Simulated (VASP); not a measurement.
# SrIr2 (Fd-3m) in VASP: single point with r2SCAN

Aim: the single point of SrIr2 with r2SCAN.

Everything below comes from runs of VASP 6.6.1. Logs are shortened: lines on timing, memory, paths and dates and some standing lists are left out, and cuts for length are marked.

### Step 1. The cell of the first run

Symmetry: Fd-3m, No. 227, cubic system. Conventional cell: a = 7.697 Å, b = 7.697 Å, c = 7.697 Å, α = 90.00°, β = 90.00°, γ = 90.00°. Sr (site symmetry -43m) has 12 Ir at 3.19 Å and 4 Sr at 3.33 Å within 4.2 Å. Within 3.6 Å of Ir (site symmetry -3m) lie 6 Ir at 2.72 Å and 6 Sr at 3.19 Å.

### Step 2. Single point, r2SCAN

The input, POSCAR:

```
SrIr2
1.0
    0.0000000000      3.8484745256      3.8484745256
    3.8484745256      0.0000000000      3.8484745256
    3.8484745256      3.8484745256      0.0000000000
Sr Ir
2 4
Direct
    0.0000000000      0.0000000000      0.0000000000
    0.2500000000      0.2500000000      0.2500000000
    0.6250000000      0.6250000000      0.6250000000
    0.1250000000      0.6250000000      0.6250000000
    0.6250000000      0.6250000000      0.1250000000
    0.6250000000      0.1250000000      0.6250000000
```

The input, INCAR.step1:

```
SYSTEM = SrIr2
  ALGO = Normal
  EDIFF = 1E-4
  ENCUT = 520
  GGA = PE
  ISMEAR = -1
  LASPH = .True.
  LCHARG = .False.
  LREAL = .False.
  LWAVE = .True.
  NBANDS = 37
  NELM = 80
  PREC = Accurate
  SIGMA = 0.05
```

The input, INCAR.step2:

```
SYSTEM = SrIr2
  ALGO = Normal
  EDIFF = 1E-6
  ENCUT = 520
  ISIF = 2
  ISMEAR = -1
  ISTART = 1
  LASPH = .True.
  LCHARG = .False.
  LMIXTAU = .True.
  LREAL = .False.
  LWAVE = .False.
  METAGGA = R2SCAN
  NBANDS = 37
  NELM = 80
  PREC = Accurate
  SIGMA = 0.05
```

The input, KPOINTS:

```
k-points
0
Gamma
  12 12 12
  0 0 0
```

Potentials or basis: VASP PAW PBE potentials, release 64 (Sr_sv, Ir).

Run with:

```bash
cat potpaw_PBE.64/Sr_sv/POTCAR potpaw_PBE.64/Ir/POTCAR > POTCAR
cp INCAR.step1 INCAR
mpirun -np 1 vasp_std > vasp.out
cp INCAR.step2 INCAR
mpirun -np 1 vasp_std > vasp.out
```

OUTCAR:

```text
SYSTEM = SrIr2
   EDIFF = 1E-6
   ENCUT = 520
   ISIF = 2
   ISMEAR = -1
   ISTART = 1
   LASPH = .True.
   LREAL = .False.
   METAGGA = R2SCAN
   NELM = 80
   PREC = Accurate

 ion  position               nearest neighbor table
   1  0.000  0.000  0.000-   3 3.19   5 3.19   6 3.19   3 3.19   4 3.19   5 3.19   3 3.19   4 3.19
                             6 3.19   4 3.19   5 3.19   6 3.19   2 3.33   2 3.33   2 3.33   2 3.33
   2  0.250  0.250  0.250-   4 3.19   5 3.19   6 3.19   3 3.19   4 3.19   6 3.19   3 3.19   4 3.19
                             5 3.19   3 3.19   5 3.19   6 3.19   1 3.33   1 3.33   1 3.33   1 3.33
   3  0.625  0.625  0.625-   4 2.72   5 2.72   6 2.72   5 2.72   6 2.72   4 2.72   1 3.19   2 3.19
                             1 3.19   2 3.19   1 3.19   2 3.19
   4  0.125  0.625  0.625-   3 2.72   5 2.72   6 2.72   3 2.72   5 2.72   6 2.72   2 3.19   1 3.19
                             1 3.19   2 3.19   2 3.19   1 3.19
   5  0.625  0.625  0.125-   3 2.72   3 2.72   4 2.72   6 2.72   6 2.72   4 2.72   1 3.19   2 3.19
                             1 3.19   2 3.19   1 3.19   2 3.19
   6  0.625  0.125  0.625-   3 2.72   5 2.72   3 2.72   4 2.72   5 2.72   4 2.72   2 3.19   1 3.19
                             2 3.19   2 3.19   1 3.19   1 3.19

  LATTYP: Found a face centered cubic cell.
 ALAT       =     7.6969490512

  Lattice vectors:

 A1 = (   0.0000000000,   3.8484745256,   3.8484745256)
 A2 = (   3.8484745256,   0.0000000000,   3.8484745256)
 A3 = (   3.8484745256,   3.8484745256,   0.0000000000)

Analysis of symmetry for initial positions (statically):
=====================================================================
 Subroutine PRICEL returns:
 Original cell was already a primitive cell.

 Routine SETGRP: Setting up the symmetry group for a
 face centered cubic supercell.

 Subroutine GETGRP returns: Found 48 space group operations
 (whereof 24 operations were pure point group operations)
 out of a pool of 48 trial point group operations.

The static configuration has the point symmetry T_d .
 The point group associated with its full space group is O_h .

Analysis of symmetry for dynamics (positions and initial velocities):
=====================================================================
 Subroutine PRICEL returns:
 Original cell was already a primitive cell.

 Routine SETGRP: Setting up the symmetry group for a
 face centered cubic supercell.

 Subroutine GETGRP returns: Found 48 space group operations
 (whereof 24 operations were pure point group operations)
 out of a pool of 48 trial point group operations.

The dynamic configuration has the point symmetry T_d .
 The point group associated with its full space group is O_h .

 Subroutine INISYM returns: Found 48 space group operations
 (whereof 24 operations are pure point group operations),
 and found     1 'primitive' translations

----------------------------------------------------------------------------------------

                                     Primitive cell

  volume of cell :     113.9976

  direct lattice vectors                    reciprocal lattice vectors
     0.000000000  3.848474526  3.848474526    -0.129921608  0.129921608  0.129921608
     3.848474526  0.000000000  3.848474526     0.129921608 -0.129921608  0.129921608
     3.848474526  3.848474526  0.000000000     0.129921608  0.129921608 -0.129921608

  length of vectors
     5.442564869  5.442564869  5.442564869     0.225030827  0.225030827  0.225030827

  position of ions in fractional coordinates (direct lattice)
     0.000000000  0.000000000  0.000000000
     0.250000000  0.250000000  0.250000000
     0.625000000  0.625000000  0.625000000
     0.125000000  0.625000000  0.625000000
     0.625000000  0.625000000  0.125000000
     0.625000000  0.125000000  0.625000000

  ion indices of the primitive-cell ions
   primitive index   ion index
                 1           1
                 2           2
                 3           3
                 4           4
                 5           5
                 6           6

----------------------------------------------------------------------------------------

 KPOINTS: k-points

Automatic generation of k-mesh.
 Grid dimensions read from file:
 generate k-points for:   12   12   12

 Generating k-lattice:

  Cartesian coordinates                     Fractional coordinates (reciprocal lattice)
    -0.010826801  0.010826801  0.010826801     0.083333333  0.000000000  0.000000000
     0.010826801 -0.010826801  0.010826801     0.000000000  0.083333333  0.000000000
     0.010826801  0.010826801 -0.010826801     0.000000000  0.000000000  0.083333333

  Length of vectors
     0.018752569  0.018752569  0.018752569

  Shift w.r.t. Gamma in fractional coordinates (k-lattice)
     0.000000000  0.000000000  0.000000000

 Subroutine IBZKPT returns following result:
 ===========================================

 Found     72 irreducible k-points:

 Following reciprocal coordinates:
            Coordinates               Weight
  0.000000  0.000000  0.000000      1.000000
  0.083333  0.000000  0.000000      8.000000
  0.166667  0.000000  0.000000      8.000000
  0.250000  0.000000  0.000000      8.000000
  0.333333  0.000000  0.000000      8.000000
  0.416667  0.000000  0.000000      8.000000
[... 16 lines left out ...]
  0.500000  0.166667  0.000000     24.000000
 -0.416667  0.166667  0.000000     24.000000
 [... further k-points ...]
   k-points           NKPTS =     72   k-points in BZ     NKDIM =     72   number of bands    NBANDS=     37
   number of dos      NEDOS =    301   number of ions     NIONS =      6
   total plane-waves  NPLWV =  64000
   dimension x,y,z NGX =    40 NGY =   40 NGZ =   40
   dimension x,y,z NGXF=    80 NGYF=   80 NGZF=   80
   ions per type =               2   4
   NGX,Y,Z   is equivalent  to a cutoff of  12.22, 12.22, 12.22 a.u.
   NGXF,Y,Z  is equivalent  to a cutoff of  24.44, 24.44, 24.44 a.u.
 SYSTEM =  SrIr2
   PREC   = accura    normal or accurate (medium, high low for compatibility)
   ISTART =      1    job   : 0-new  1-cont  2-samecut
   ICHARG =      0    charge: 1-file 2-atom 10-const
   ISPIN  =      1    spin polarized calculation?
   LNONCOLLINEAR =      F non collinear calculations
   LSORBIT =      F    spin-orbit coupling
   LASPH  =      T    aspherical Exc in radial PAW
   ENCUT  =  520.0 eV  38.22 Ry    6.18 a.u.  10.12 10.12 10.12*2*pi/ulx,y,z
   NELM   =     80;   NELMIN=  2; NELMDL=  0     # of ELM steps
   EDIFF  = 0.1E-05   stopping-criterion for ELM
   LREAL  =      F    real-space projection
   EDIFFG = 0.1E-04   stopping-criterion for IOM
   NSW    =      0    number of steps for IOM
   IBRION =     -1    ionic relax: 0-MD 1-quasi-New 2-CG
   NFREE  =      0    steps in history (QN), initial steepest desc. (CG)
   ISIF   =      2    stress and relaxation
   ISYM   =      2    0-nonsym 1-usesym 2-fastsym
   POTIM  = 0.5000    time-step for ionic-motion
   TEBEG  =    0.0;   TEEND  =   0.0 temperature during run
   PSTRESS=    0.0 pullay stress
   NELECT =      56.0000    total number of electrons
   NUPDOWN=      -1.0000    fix difference up-down
   EMIN   =  10.00;   EMAX   =-10.00  energy-range for DOS
   EFERMI =   0.00;   METHOD = LEGACY
   ISMEAR =    -1;   SIGMA  =   0.05  broadening in eV -4-tet -1-fermi 0-gaus
   EFERMI_NEDOS =   21; number of points for ismear=-14 and -15
   IALGO  =     38    algorithm
   IMIX   =      4    mixing-type and parameters
     AMIX     =   0.40;   BMIX     =  1.00
     AMIX_MAG =   1.60;   BMIX_MAG =  1.00
  volume/ion in A,a.u.               =      19.00       128.22
  Fermi-wavevector in a.u.,A,eV,Ry     =   1.291731  2.441018 22.702274  1.668570
  Thomas-Fermi vector in A             =   2.423483
   LORBIT       =      0    0 simple, 1 ext, 2 COOP (PROOUT), +10 PAW based schemes
   METAGGA = R2SCAN    functional components
   LHFCALC =     F    Hartree Fock is set to
   AEXX    =    0.0000 exact exchange contribution
   IVDW    =     0    specifies the selected vdW correction
   LEPSILON=     F    determine dielectric tensor
   LRPA    =     F    only Hartree local field effects (RPA)
 non-spin polarized calculation
  energy-cutoff  :      520.00
  volume of cell :      114.00
 maximum number of plane-waves:      3119
   NGX = 21   NGY = 21   NGZ = 21

 number of electron      56.0000001 magnetization

 Free energy of the ion-electron system (eV)
  ---------------------------------------------------
  ext. energy  EPLUGINS =         0.00000000
  ---------------------------------------------------
  free energy    TOTEN  =      -241.73332884 eV

  energy without entropy =     -241.68136079  energy(sigma->0) =     -241.70734482

 E-fermi :   5.9664     XC(G=0): -12.7396

 val. band max:        5.9647010168   @ k =   0.3333   0.2500   0.0000
 cond. band min:       5.9667741175   @ k =   0.5000   0.4167   0.0000
 fundamental gap:      0.0020731007
 Fermi energy:         5.9663814993

 k-point     1 :       0.0000    0.0000    0.0000
  band No.  band energies     occupation
      1     -29.5857      2.00000
      2     -29.3764      2.00000
      3     -11.3441      2.00000
      4     -11.3441      2.00000
      5     -11.3441      2.00000
      6     -10.8210      2.00000
[... 29 lines left out ...]
     36      10.9454      0.00000
     37      10.9454      0.00000

 k-point     2 :       0.0833    0.0000    0.0000
  band No.  band energies     occupation
      1     -29.5829      2.00000
      2     -29.3791      2.00000
      3     -11.3470      2.00000
      4     -11.3470      2.00000
      5     -11.3414      2.00000
      6     -10.8285      2.00000
[... 29 lines left out ...]
     36      10.8866      0.00000
     37      10.8866      0.00000

 k-point     3 :       0.1667    0.0000    0.0000
  band No.  band energies     occupation
      1     -29.5749      2.00000
      2     -29.3869      2.00000
      3     -11.3546      2.00000
      4     -11.3546      2.00000
      5     -11.3394      2.00000
      6     -10.8429      2.00000
[... 29 lines left out ...]
     36      10.7315      0.00000
     37      10.7315      0.00000

 k-point     4 :       0.2500    0.0000    0.0000
  band No.  band energies     occupation
      1     -29.5628      2.00000
      2     -29.3987      2.00000
      3     -11.3644      2.00000
      4     -11.3644      2.00000
      5     -11.3498      2.00000
      6     -10.8469      2.00000
[... 29 lines left out ...]
     36      10.5390      0.00000
     37      10.5390      0.00000
[... 683 lines left out ...]
      1     -29.5352      2.00000
      2     -29.4258      2.00000
      3     -11.4510      2.00000
      4     -11.4035      2.00000
      5     -11.2663      2.00000
      6     -10.9176      2.00000
[... 29 lines left out ...]
     36      10.3926      0.00000
     37      10.4987      0.00000

 k-point    23 :       0.5000    0.1667    0.0000
  band No.  band energies     occupation
      1     -29.5246      2.00000
      2     -29.4363      2.00000
      3     -11.4750      2.00000
      4     -11.4029      2.00000
      5     -11.2721      2.00000
      6     -10.9073      2.00000
[... 29 lines left out ...]
     36      10.2793      0.00000
     37      10.7848      0.00000

 k-point    24 :      -0.4167    0.1667    0.0000
  band No.  band energies     occupation
      1     -29.5230      2.00000
      2     -29.4378      2.00000
      3     -11.4830      2.00000
      4     -11.3964      2.00000
      5     -11.2773      2.00000
      6     -10.9007      2.00000
[... 29 lines left out ...]
     36      10.2540      0.00000
     37      10.8143      0.00000

 [... further k-points ...]

------------------------ aborting loop because EDIFF is reached ----------------------------------------

  FORCE on cell =-STRESS in cart. coord.  units (eV):
  Direction    XX          YY          ZZ          XY          YZ          ZX
  --------------------------------------------------------------------------------------
  -------------------------------------------------------------------------------------
  Total        0.6176879      0.6176879      0.6176879     -0.0000000     -0.0000000     -0.0000000
  in kB        8.6812813      8.6812813      8.6812813     -0.0000000     -0.0000000     -0.0000000
  external PRESSURE =       8.6812813 kB  Pullay stress =       0.0000000 kB

 VOLUME and BASIS-vectors are now :
 -----------------------------------------------------------------------------
  energy-cutoff  :      520.00
  volume of cell :      114.00
      direct lattice vectors                 reciprocal lattice vectors
     0.000000000  3.848474526  3.848474526    -0.129921608  0.129921608  0.129921608
     3.848474526  0.000000000  3.848474526     0.129921608 -0.129921608  0.129921608
     3.848474526  3.848474526  0.000000000     0.129921608  0.129921608 -0.129921608

 POSITION                                       TOTAL-FORCE (eV/Angst)
 -----------------------------------------------------------------------------------
      0.00000      0.00000      0.00000         0.000000      0.000000      0.000000
      1.92424      1.92424      1.92424        -0.000000     -0.000000     -0.000000
      4.81059      4.81059      4.81059        -0.000000      0.000000      0.000000
      4.81059      2.88636      2.88636        -0.000000      0.000000      0.000000
      2.88636      2.88636      4.81059        -0.000000      0.000000      0.000000
      2.88636      4.81059      2.88636        -0.000000      0.000000      0.000000
 -----------------------------------------------------------------------------------
    total drift:                                0.000000      0.000000      0.000000

  FREE ENERGIE OF THE ION-ELECTRON SYSTEM (eV)
  ---------------------------------------------------
  free  energy   TOTEN  =      -241.7333288389 eV

  energy  without entropy=     -241.6813607941  energy(sigma->0) =     -241.70734482
```

It took 12 min on 1 thread of Intel Xeon Platinum 8488C (Sapphire Rapids), shared host; peak memory 0.44 GiB.

Results:

```yaml
Free_energy: -241.7333 eV
Pressure: 0.9 GPa
Band_gap_on_the_k_mesh: zero (bands 28 and 29 overlap by 1.26 eV)
```

Caveat: the PAW data sets were made with another functional, which shifts forces and pressure a little; spin-orbit coupling is left out, which moves the levels of the heavy elements.
